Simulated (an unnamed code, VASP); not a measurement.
# BaMn2P2 in two plane-wave programs, part 2 of 3

Aim: how closely do two programs agree when they are given the same cell, functional and k mesh?

VASP 6.6.1 and the unnamed code.

So far. Step 2 (unnamed code: single point, PBEsol): The run ends at a pressure of -7.41 GPa, with forces up to 0.96 eV/Å.

**3. VASP: single point, PBEsol**

Level of this step: PBEsol, spin-polarised from an antiferromagnetic start; plane waves and PAW (Ba_sv, Mn_pv, P) (VASP).

The same cell, functional, mesh and smearing now go to VASP, with its own data sets and cutoff.

Lines of VASP's logs that name or quote its potential files are left out.

The input, INCAR:

```
SYSTEM = BaMn2P2
PREC = Accurate
ENCUT = 400
EDIFF = 1E-07
NELM = 200
ISMEAR = 0
SIGMA = 0.05
LREAL = .FALSE.
ALGO = Normal
GGA = PS
NBANDS = 31
ISPIN = 2
MAGMOM = 0 4.8 -4.8 0 0
LASPH = .TRUE.
LMAXMIX = 4
LORBIT = 11
LWAVE = .FALSE.
LCHARG = .FALSE.
KPAR = 8
```

The input, POSCAR:

```
BaMn2P2
1.0
   -2.0185000000      2.0185000000      6.5305000000
    2.0185000000     -2.0185000000      6.5305000000
    2.0185000000      2.0185000000     -6.5305000000
Ba Mn P
1 2 2
Direct
    0.0000000000      0.0000000000      0.0000000000
    0.2500000000      0.7500000000      0.5000000000
    0.7500000000      0.2500000000      0.5000000000
    0.6430000000      0.6430000000      0.0000000000
    0.3570000000      0.3570000000      0.0000000000
```

The input, KPOINTS:

```
Automatic mesh
0
Gamma
10 10 10
0 0 0
```

PAW data sets: Ba_sv, Mn_pv and P (PBE family, release 64).

Command:

```console
$ mpirun -np 8 vasp_std
```

Numbers of over 12 decimals in the logs are rounded to 6 here.

Log:

```text
[banner, memory and clock lines left out]
running    8 mpi-ranks, on    1 nodes
 distrk:  each k-point on    1 cores,    8 groups
 distr:  one band on    1 cores,    1 groups

 POSCAR found type information on POSCAR BaMnP
 POSCAR found :  3 types and       5 ions
|                                                                             |
|           W    W    AA    RRRRR   N    N  II  N    N   GGGG   !!!           |
|           W    W   A  A   R    R  NN   N  II  NN   N  G    G  !!!           |
|           W    W  A    A  R    R  N N  N  II  N N  N  G       !!!           |
|           W WW W  AAAAAA  RRRRR   N  N N  II  N  N N  G  GGG   !            |
|           WW  WW  A    A  R   R   N   NN  II  N   NN  G    G                |
|           W    W  A    A  R    R  N    N  II  N    N   GGGG   !!!           |
|                                                                             |
|     For optimal performance we recommend to set                             |
|       NCORE = 2 up to number-of-cores-per-socket                            |
|     NCORE specifies how many cores store one orbital (NPAR=cpu/NCORE).      |
|     This setting can greatly improve the performance of VASP for DFT.       |
|     The default, NCORE=1 might be grossly inefficient on modern             |
|     multi-core architectures or massively parallel machines. Do your        |
|     Unfortunately you need to use the default for GW and RPA                |
|     calculations (for HF NCORE is supported but not extensively tested      |
|     yet).                                                                   |
|                                                                             |

|                                                                             |
|               ----> ADVICE to this user running VASP <----                  |
|                                                                             |
|     You enforced a specific xc type in the INCAR file but a different       |
|     [... a line on the potential file left out ...]
|     I HOPE YOU KNOW WHAT YOU ARE DOING!                                     |
|                                                                             |

 LDA part: xc-table for (Slater+PW92), standard interpolation
 POSCAR, INCAR and KPOINTS ok, starting setup
 FFT: planning ... GRIDC
 FFT: planning ... GRID_SOFT
 FFT: planning ... GRID
 WAVECAR not read
 entering main loop
       N       E                     dE             d eps       ncg     rms          rms(c)
DAV:   1     0.388915134996E+03    0.38892E+03   -0.21111E+04 13880   0.125E+03
DAV:   2    -0.104428799696E+02   -0.39936E+03   -0.38219E+03 13688   0.366E+02
DAV:   3    -0.396383146060E+02   -0.29195E+02   -0.28257E+02 16490   0.102E+02
DAV:   4    -0.405547419744E+02   -0.91643E+00   -0.90964E+00 16903   0.165E+01
DAV:   5    -0.405822006618E+02   -0.27459E-01   -0.27444E-01 17277   0.269E+00    0.237E+01
DAV:   6    -0.443875597872E+02   -0.38054E+01   -0.88829E+01 17223   0.697E+01    0.358E+01
DAV:   7    -0.361390601201E+02    0.82485E+01   -0.52620E+01 15851   0.587E+01    0.108E+01
DAV:   8    -0.366103765757E+02   -0.47132E+00   -0.42047E+00 15202   0.108E+01    0.507E+00
DAV:   9    -0.365539391648E+02    0.56437E-01   -0.63338E-01 17260   0.581E+00    0.292E+00
DAV:  10    -0.365692111215E+02   -0.15272E-01   -0.33115E-01 18501   0.413E+00    0.155E+00
DAV:  11    -0.365680192097E+02    0.11919E-02   -0.33649E-02 14178   0.132E+00    0.842E-01
DAV:  12    -0.365680338910E+02   -0.14681E-04   -0.13731E-02 17949   0.915E-01    0.210E-01
DAV:  13    -0.365680251688E+02    0.87222E-05   -0.27867E-03 16074   0.352E-01    0.755E-02
DAV:  14    -0.365680521194E+02   -0.26951E-04   -0.17573E-04 15507   0.885E-02    0.511E-02
DAV:  15    -0.365680599806E+02   -0.78612E-05   -0.28215E-05 15042   0.417E-02    0.199E-02
DAV:  16    -0.365680616251E+02   -0.16445E-05   -0.15717E-05 18060   0.273E-02    0.506E-03
DAV:  17    -0.365680614288E+02    0.19629E-06   -0.13510E-06 13613   0.735E-03    0.332E-03
DAV:  18    -0.365680613931E+02    0.35690E-07   -0.26511E-07 13156   0.324E-03
   1 F= -.36568061E+02 E0= -.36567986E+02  d E =-.151391E-03  mag=     0.0000
```

OUTCAR, selected parts (step 3):

```text
ion  position               nearest neighbor table
   1  0.000  0.000  0.000-   4 3.41   4 3.41   4 3.41   5 3.41   4 3.41   5 3.41   5 3.41   5 3.41
                             2 3.84   3 3.84   3 3.84   2 3.84   3 3.84   2 3.84   2 3.84   3 3.84
   2  0.250  0.750  0.500-   5 2.46   4 2.46   5 2.46   4 2.46   3 2.85   3 2.85   3 2.85   3 2.85
                             1 3.84   1 3.84   1 3.84   1 3.84
   3  0.750  0.250  0.500-   5 2.46   4 2.46   5 2.46   4 2.46   2 2.85   2 2.85   2 2.85   2 2.85
                             1 3.84   1 3.84   1 3.84   1 3.84
   4  0.643  0.643  0.000-   2 2.46   3 2.46   2 2.46   3 2.46   1 3.41   1 3.41   1 3.41   1 3.41

  LATTYP: Found a body centered tetragonal cell.
 ALAT       =     4.0370000000
 C/A-ratio  =     3.2353232598

 Subroutine GETGRP returns: Found 16 space group operations
 (whereof 16 operations were pure point group operations)

The static configuration has the point symmetry D_4h.

 Found    102 irreducible k-points:

   k-points           NKPTS =    102   k-points in BZ     NKDIM =    102   number of bands    NBANDS=     31

   dimension x,y,z NGX =    48 NGY =   48 NGZ =   48
   dimension x,y,z NGXF=    96 NGYF=   96 NGZF=   96

   ENCUT  =  400.0 eV  29.40 Ry    5.42 a.u.  11.62 11.62 11.62*2*pi/ulx,y,z

   NELECT =      46.0000    total number of electrons

 k-points in reciprocal lattice and weights: Automatic mesh
   0.00000000  0.00000000  0.00000000       0.001
   0.10000000 -0.00000000  0.00000000       0.008
   0.20000000 -0.00000000  0.00000000       0.008
   0.30000000 -0.00000000  0.00000000       0.008
   0.40000000 -0.00000000  0.00000000       0.008
   0.50000000 -0.00000000  0.00000000       0.004
   0.10000000  0.10000000  0.00000000       0.008
   0.20000000  0.10000000  0.00000000       0.016
   0.30000000  0.10000000  0.00000000       0.016
[...]
-0.40000000 -0.40000000  0.40000000       0.002
   0.50000000  0.50000000  0.50000000       0.001

 average (electrostatic) potential at core
       1 -34.6326       2 -69.1161       3 -69.1161       4 -82.6687       5 -82.6687

 E-fermi :   5.4443

 spin component 1
 k-point     1 :       0.0000    0.0000    0.0000
  band No.  band energies     occupation
    ...
     19       3.0177      1.00000
     20       3.2366      1.00000
     21       5.2844      1.00000
     22       5.2844      1.00000
     23       5.4265      0.69240
     24       5.7657      0.00000
     25       5.8020      0.00000
     26       6.7861      0.00000
     27       7.4541      0.00000
     28       7.7771      0.00000
    ...

 k-point     2 :       0.1000   -0.0000    0.0000
  band No.  band energies     occupation
    ...
     19       3.1269      1.00000
     20       3.2916      1.00000
     21       4.9253      1.00000
     22       5.2306      1.00000
     23       5.3753      0.97449
     24       5.7999      0.00000
     25       6.0212      0.00000
     26       6.7768      0.00000
     27       7.3757      0.00000
     28       7.7451      0.00000
    ...

 k-point     3 :       0.2000   -0.0000    0.0000
  band No.  band energies     occupation
    ...
     19       3.3351      1.00000
     20       3.3478      1.00000
     21       4.4234      1.00000
     22       5.0761      1.00000
     23       5.1520      1.00000
     24       5.9624      0.00000
     25       6.1751      0.00000
     26       6.7838      0.00000
     27       7.3726      0.00000
     28       7.4973      0.00000
    ...

 k-point     4 :       0.3000   -0.0000    0.0000
  band No.  band energies     occupation
    ...
     19       3.3153      1.00000
     20       3.6030      1.00000
     21       4.0683      1.00000
     22       4.8516      1.00000
     23       4.8969      1.00000
     24       6.0224      0.00000
     25       6.1989      0.00000
     26       6.8014      0.00000
     27       7.2719      0.00000
     28       7.3521      0.00000
    ...

 k-point     5 :       0.4000   -0.0000    0.0000
  band No.  band energies     occupation
    ...
     19       3.2277      1.00000
     20       3.8402      1.00000
     21       3.8520      1.00000
     22       4.6124      1.00000
     23       4.7561      1.00000
     24       5.9272      0.00000
     25       6.2934      0.00000
     26       6.7036      0.00000
     27       7.1755      0.00000
     28       7.3458      0.00000
    ...

 k-point     6 :       0.5000   -0.0000    0.0000
  band No.  band energies     occupation
    ...
     19       3.1528      1.00000
     20       3.7329      1.00000
     21       3.9906      1.00000
     22       4.4761      1.00000
     23       4.7357      1.00000
     24       5.8843      0.00000
     25       6.3237      0.00000
     26       6.6383      0.00000
     27       7.0772      0.00000
     28       7.4595      0.00000
    ...

  Total       -4.9107613     -4.9107613     -4.5466191      0.0000000      0.0000000      0.0000000
  in kB      -73.9257042    -73.9257042    -68.4439748      0.0000000      0.0000000      0.0000000
  external PRESSURE =     -72.0984611 kB  Pullay stress =       0.0000000 kB

  energy-cutoff  :      400.00
  volume of cell :      106.43
      direct lattice vectors                 reciprocal lattice vectors
    -2.018500000  2.018500000  6.530500000     0.000000000  0.247708695  0.076563816
     2.018500000 -2.018500000  6.530500000     0.247708695  0.000000000  0.076563816
     2.018500000  2.018500000 -6.530500000     0.247708695  0.247708695  0.000000000

 POSITION                                       TOTAL-FORCE (eV/Angst)
 -----------------------------------------------------------------------------------
      0.00000      0.00000      0.00000         0.000000      0.000000     -0.000000
      2.01850     -0.00000      3.26525         0.000000      0.000000     -0.000000
     -0.00000      2.01850      3.26525         0.000000      0.000000      0.000000
      0.00000      0.00000      8.39822         0.000000      0.000000      0.990950
      0.00000      0.00000      4.66278        -0.000000     -0.000000     -0.990950
 -----------------------------------------------------------------------------------
    total drift:                                0.000000     -0.000000      0.000000

  FREE ENERGIE OF THE ION-ELECTRON SYSTEM (eV)
  ---------------------------------------------------
  free  energy   TOTEN  =       -36.5680613931 eV

  energy  without entropy=      -36.5679100020  energy(sigma->0) =      -36.56798570

 total charge
# of ion       s       p       d       tot
------------------------------------------
    1        2.004   5.582   0.310   7.896
    2        0.289   6.266   5.011  11.565
    3        0.289   6.266   5.011  11.565
    4        1.022   1.469   0.000   2.491
    5        1.022   1.469   0.000   2.491
--------------------------------------------------
tot          4.626  21.051  10.331  36.009

 magnetization (x)
# of ion       s       p       d       tot
------------------------------------------
    1        0.000   0.000   0.000   0.000
    2        0.038   0.051   3.279   3.368
    3       -0.038  -0.051  -3.279  -3.368
    4        0.000   0.000   0.000   0.000
    5        0.000   0.000   0.000   0.000
--------------------------------------------------
tot          0.000   0.000   0.000   0.000

[... 1 further part left out ...]
```

The magnetic state follows from one typed start and may not be the lowest. The gap is under twice the smearing width, so the edge states are partly filled and the run can't tell a small gap from a semimetal. Harder data sets than Ba_sv exist (the GW ones), and pressures, volumes and forces can shift noticeably with them.

**4. Comparison**

Known differences besides the PAW data sets themselves: the data sets hold 50 valence electrons in the unnamed code (default PAW (the set named soft_2) files) and 46 in VASP; the cutoff is 420 eV in the unnamed code and 400 eV in VASP; the unnamed code makes its cores anew for this functional, VASP keeps those of its PBE data sets; site moments are counted in spheres of each program's own size. Total energies have different zeros and are not compared.

Both answers:

| quantity | unnamed code | VASP | difference |
| --- | --- | --- | --- |
| pressure (GPa) | -7.41 | -7.21 | -0.20 |
| moment on Mn2 (μB) | 3.25 | 3.37 | -0.12 |
| moment on Mn3 (μB) | -3.25 | -3.37 | +0.12 |

Forces (eV/Å; atoms numbered as in POSCAR):

| atom | unnamed code x, y, z | VASP x, y, z |
| --- | --- | --- |
| Ba1 | 0.000, 0.000, 0.000 | 0.000, 0.000, 0.000 |
| Mn2 | 0.000, 0.000, 0.000 | 0.000, 0.000, 0.000 |
| Mn3 | 0.000, 0.000, 0.000 | 0.000, 0.000, 0.000 |
| P4 | 0.000, 0.000, 0.961 | 0.000, 0.000, 0.991 |
| P5 | 0.000, 0.000, -0.961 | 0.000, 0.000, -0.991 |

The forces differ by 11 meV/Å r.m.s., which is 3.1 % of the r.m.s. force of 0.36 eV/Å (both taken over all components).

**5. VASP: single point, LDA**

A single point gives forces, pressure and levels at one fixed geometry, so differences don't come from the geometry; what else differs is listed under the comparison.

Changes to INCAR since step 3:

```diff
@@ -9,3 +9,3 @@
 ALGO = Normal
-GGA = PS
+GGA = CA
 NBANDS = 31
```

POSCAR is that of step 3.

KPOINTS is that of step 3.

Potentials, in the order of the species: Ba_sv, Mn_pv and P (LDA family, release 64).

Command:

```console
$ mpirun -np 8 vasp_std
```

Log:

```text
[banner, memory and clock lines left out]
running    8 mpi-ranks, on    1 nodes
[...]
[... a notice as in an earlier step ...]

 LDA part: xc-table for (Slater(with rela. corr.)+CA(PZ))
 , standard interpolation
 POSCAR, INCAR and KPOINTS ok, starting setup
[...]
entering main loop
       N       E                     dE             d eps       ncg     rms          rms(c)
DAV:   1     0.389511416627E+03    0.38951E+03   -0.21183E+04 13864   0.125E+03
DAV:   2    -0.108796574103E+02   -0.40039E+03   -0.38316E+03 13633   0.366E+02
DAV:   3    -0.400477425897E+02   -0.29168E+02   -0.28198E+02 16334   0.102E+02
DAV:   4    -0.409920516602E+02   -0.94431E+00   -0.93779E+00 17272   0.169E+01
[...]
DAV:  16    -0.372792402431E+02    0.85976E-06   -0.92052E-06 16504   0.233E-02    0.615E-03
DAV:  17    -0.372792402425E+02    0.55297E-09   -0.14991E-06 15762   0.803E-03    0.385E-03
DAV:  18    -0.372792402641E+02   -0.21567E-07   -0.14205E-07  9901   0.206E-03
   1 F= -.37279240E+02 E0= -.37278869E+02  d E =-.743389E-03  mag=    -0.0000
```

Hardware: 8 MPI ranks of AMD EPYC 7R13 (Zen 3), shared host.

Parts of OUTCAR (step 5):

```text
  Total       -7.7706653     -7.7706653     -7.0301549      0.0000000      0.0000000      0.0000000
  in kB     -116.9781777   -116.9781777   -105.8306697      0.0000000      0.0000000      0.0000000
  external PRESSURE =    -113.2623417 kB  Pullay stress =       0.0000000 kB

 POSITION                                       TOTAL-FORCE (eV/Angst)
 -----------------------------------------------------------------------------------
      0.00000      0.00000      0.00000         0.000000      0.000000      0.000000
      2.01850     -0.00000      3.26525         0.000000      0.000000      0.000000
     -0.00000      2.01850      3.26525         0.000000      0.000000      0.000000
      0.00000      0.00000      8.39822         0.000000      0.000000      1.475772
      0.00000      0.00000      4.66278        -0.000000     -0.000000     -1.475772
 -----------------------------------------------------------------------------------
    total drift:                                0.000000     -0.000000      0.000000

  FREE ENERGIE OF THE ION-ELECTRON SYSTEM (eV)
  ---------------------------------------------------
  free  energy   TOTEN  =       -37.2792402641 eV

  energy  without entropy=      -37.2784968755  energy(sigma->0) =      -37.27886857

 magnetization (x)
# of ion       s       p       d       tot
------------------------------------------
    1        0.000   0.000   0.000   0.000
    2        0.030   0.041   3.038   3.109
    3       -0.030  -0.041  -3.038  -3.109
    4        0.000   0.000   0.000   0.000
    5        0.000   0.000   0.000   0.000
--------------------------------------------------
tot          0.000   0.000   0.000   0.000

[... 2 parts as in an earlier step ...]

[... 1 further part left out ...]
[key lines of the parts left out:]
E-fermi :   5.3445
```

The run ends at a pressure of -11.33 GPa, with forces up to 1.5 eV/Å.

**6. The unnamed code: single point, LDA**

The same cell, functional (in two slightly different forms), mesh and smearing now go to the unnamed code, which takes its cutoff from its data sets.

The input, input.yaml:

```yaml
crystal:
  lattice:
    - [-2.0185, 2.0185, 6.5305]
    - [2.0185, -2.0185, 6.5305]
    - [2.0185, 2.0185, -6.5305]
  atoms:
    - { symbol: Ba, position: [0.0, 0.0, 0.0] }
    - { symbol: Mn, position: [0.25, 0.75, 0.5], spin: 4.8 }
    - { symbol: Mn, position: [0.75, 0.25, 0.5], spin: -4.8 }
    - { symbol: P, position: [0.643, 0.643, 0.0] }
    - { symbol: P, position: [0.357, 0.357, 0.0] }
hamiltonian:
  xc: lda
  pseudopotentials: { kind: paw }
magnetization:
  spin_polarized: true
kpoints:
  mp_grid: { grid: [10, 10, 10] }
scf:
  occupations: { method: gaussian, width: 0.05 }
  n_extra_bands: 11
output:
  forces: true
  stress: true
  eigenvalues: true
```

Command:

```console
$ dft run input.yaml --threads 2 --pin off --max-ram 4608MiB --backend cpu --events-out ev --progress --plain --runs-dir out
```

Log:

```text
[...]
Crystal: 5 atoms, lattice volume = 106.430 Å³
Basis set: ecut = 420 eV, 2073 PW (Γ), FFT grids on a1+a3, a2+a3, a3
Bands: 36, of which v1, the nominal top of the filled ones, is band 25 counted from 1 (24 counted from 0)
Symmetry: 8 space group operations
[...]
k-points: 102 of 1000 (time reversal used)
[...]
k-point 1 ↑: bands = [... 21 lower, 8.1027, 9.5531, 9.6730, 10.0302, 10.3470, 10.6882, 11.3333, 11.8930, ... 7 higher]
  k-point 2 ↑: bands = [... 21 lower, 8.1172, 8.9957, 9.2967, 9.8432, 10.3076, 10.9059, 11.3189, 11.5333, ... 7 higher]
  k-point 101 ↓: bands = [... 21 lower, 8.4329, 8.8805, 10.0273, 10.0273, 10.2062, 10.3433, 11.3509, 11.5603, ... 7 higher]
[key lines of the parts left out:]
SCF converged after 12 iterations
Magnetization: -0.0000 μB (25.0000 up, 25.0000 down)
Free energy (F): -14917.060818 eV
Fermi energy:    10.081030 eV
P = ⅓ Tr σ = -10.8128 GPa (-108.128 kbar)
```

The job ended after 1.9 min (2 threads of Arm Neoverse N1, shared host; peak memory 0.8 GiB).

The run ends at a pressure of -10.81 GPa, with forces up to 1.3 eV/Å.

**7. Side by side**

What differs besides the data sets and the points named for the pairs above, as far as they apply: the two LDA forms differ slightly; the unnamed code makes its cores anew for this functional, VASP keeps those of its LDA data sets. Total energies have different zeros and are not compared.

The two programs side by side:

| quantity | unnamed code | VASP | difference |
| --- | --- | --- | --- |
| pressure (GPa) | -10.81 | -11.33 | +0.51 |
| moment on Mn2 (μB) | 3.10 | 3.11 | -0.01 |
| moment on Mn3 (μB) | -3.10 | -3.11 | +0.01 |

Forces (eV/Å; atoms numbered as in POSCAR):

| atom | unnamed code x, y, z | VASP x, y, z |
| --- | --- | --- |
| Ba1 | 0.000, 0.000, 0.000 | 0.000, 0.000, 0.000 |
| Mn2 | 0.000, 0.000, 0.000 | 0.000, 0.000, 0.000 |
| Mn3 | 0.000, 0.000, 0.000 | 0.000, 0.000, 0.000 |
| P4 | 0.000, 0.000, 1.328 | 0.000, 0.000, 1.476 |
| P5 | 0.000, 0.000, -1.328 | 0.000, 0.000, -1.476 |

The forces differ by 54 meV/Å r.m.s., which is 10.0 % of the r.m.s. force of 0.54 eV/Å (both taken over all components).

**8. Further runs**

The difference is large enough to ask for its cause, so further runs change the set-up of one program at a time, as the table lists.

| run | r.m.s. force difference (% of the r.m.s. force) |
| --- | --- |
| as above | 10 |
| cores kept as stored, as VASP does, whose cores stay as stored | 10 |
| unnamed code's larger PAW set (cutoff 780 eV) | 10 |

Wall times of the further runs, in the table's order: the unnamed code 1.9 min and the unnamed code 5.6 min, on 2 threads of Arm Neoverse N1, shared host.

(Continued in part 3 of 3.)

[Lines on the potential files, build, host, timing and source positions are cut from VASP's logs without a mark.]

[Logs are printed without paths, hosts, clocks, repeated set-up lines and the standing remarks that a program may print on its own settings, such as how far it seeks lower states.]

[Hosts, paths, dates, database ids (printed as entryN), source tags and the programs' standing remarks are cut or masked in the printed files.]
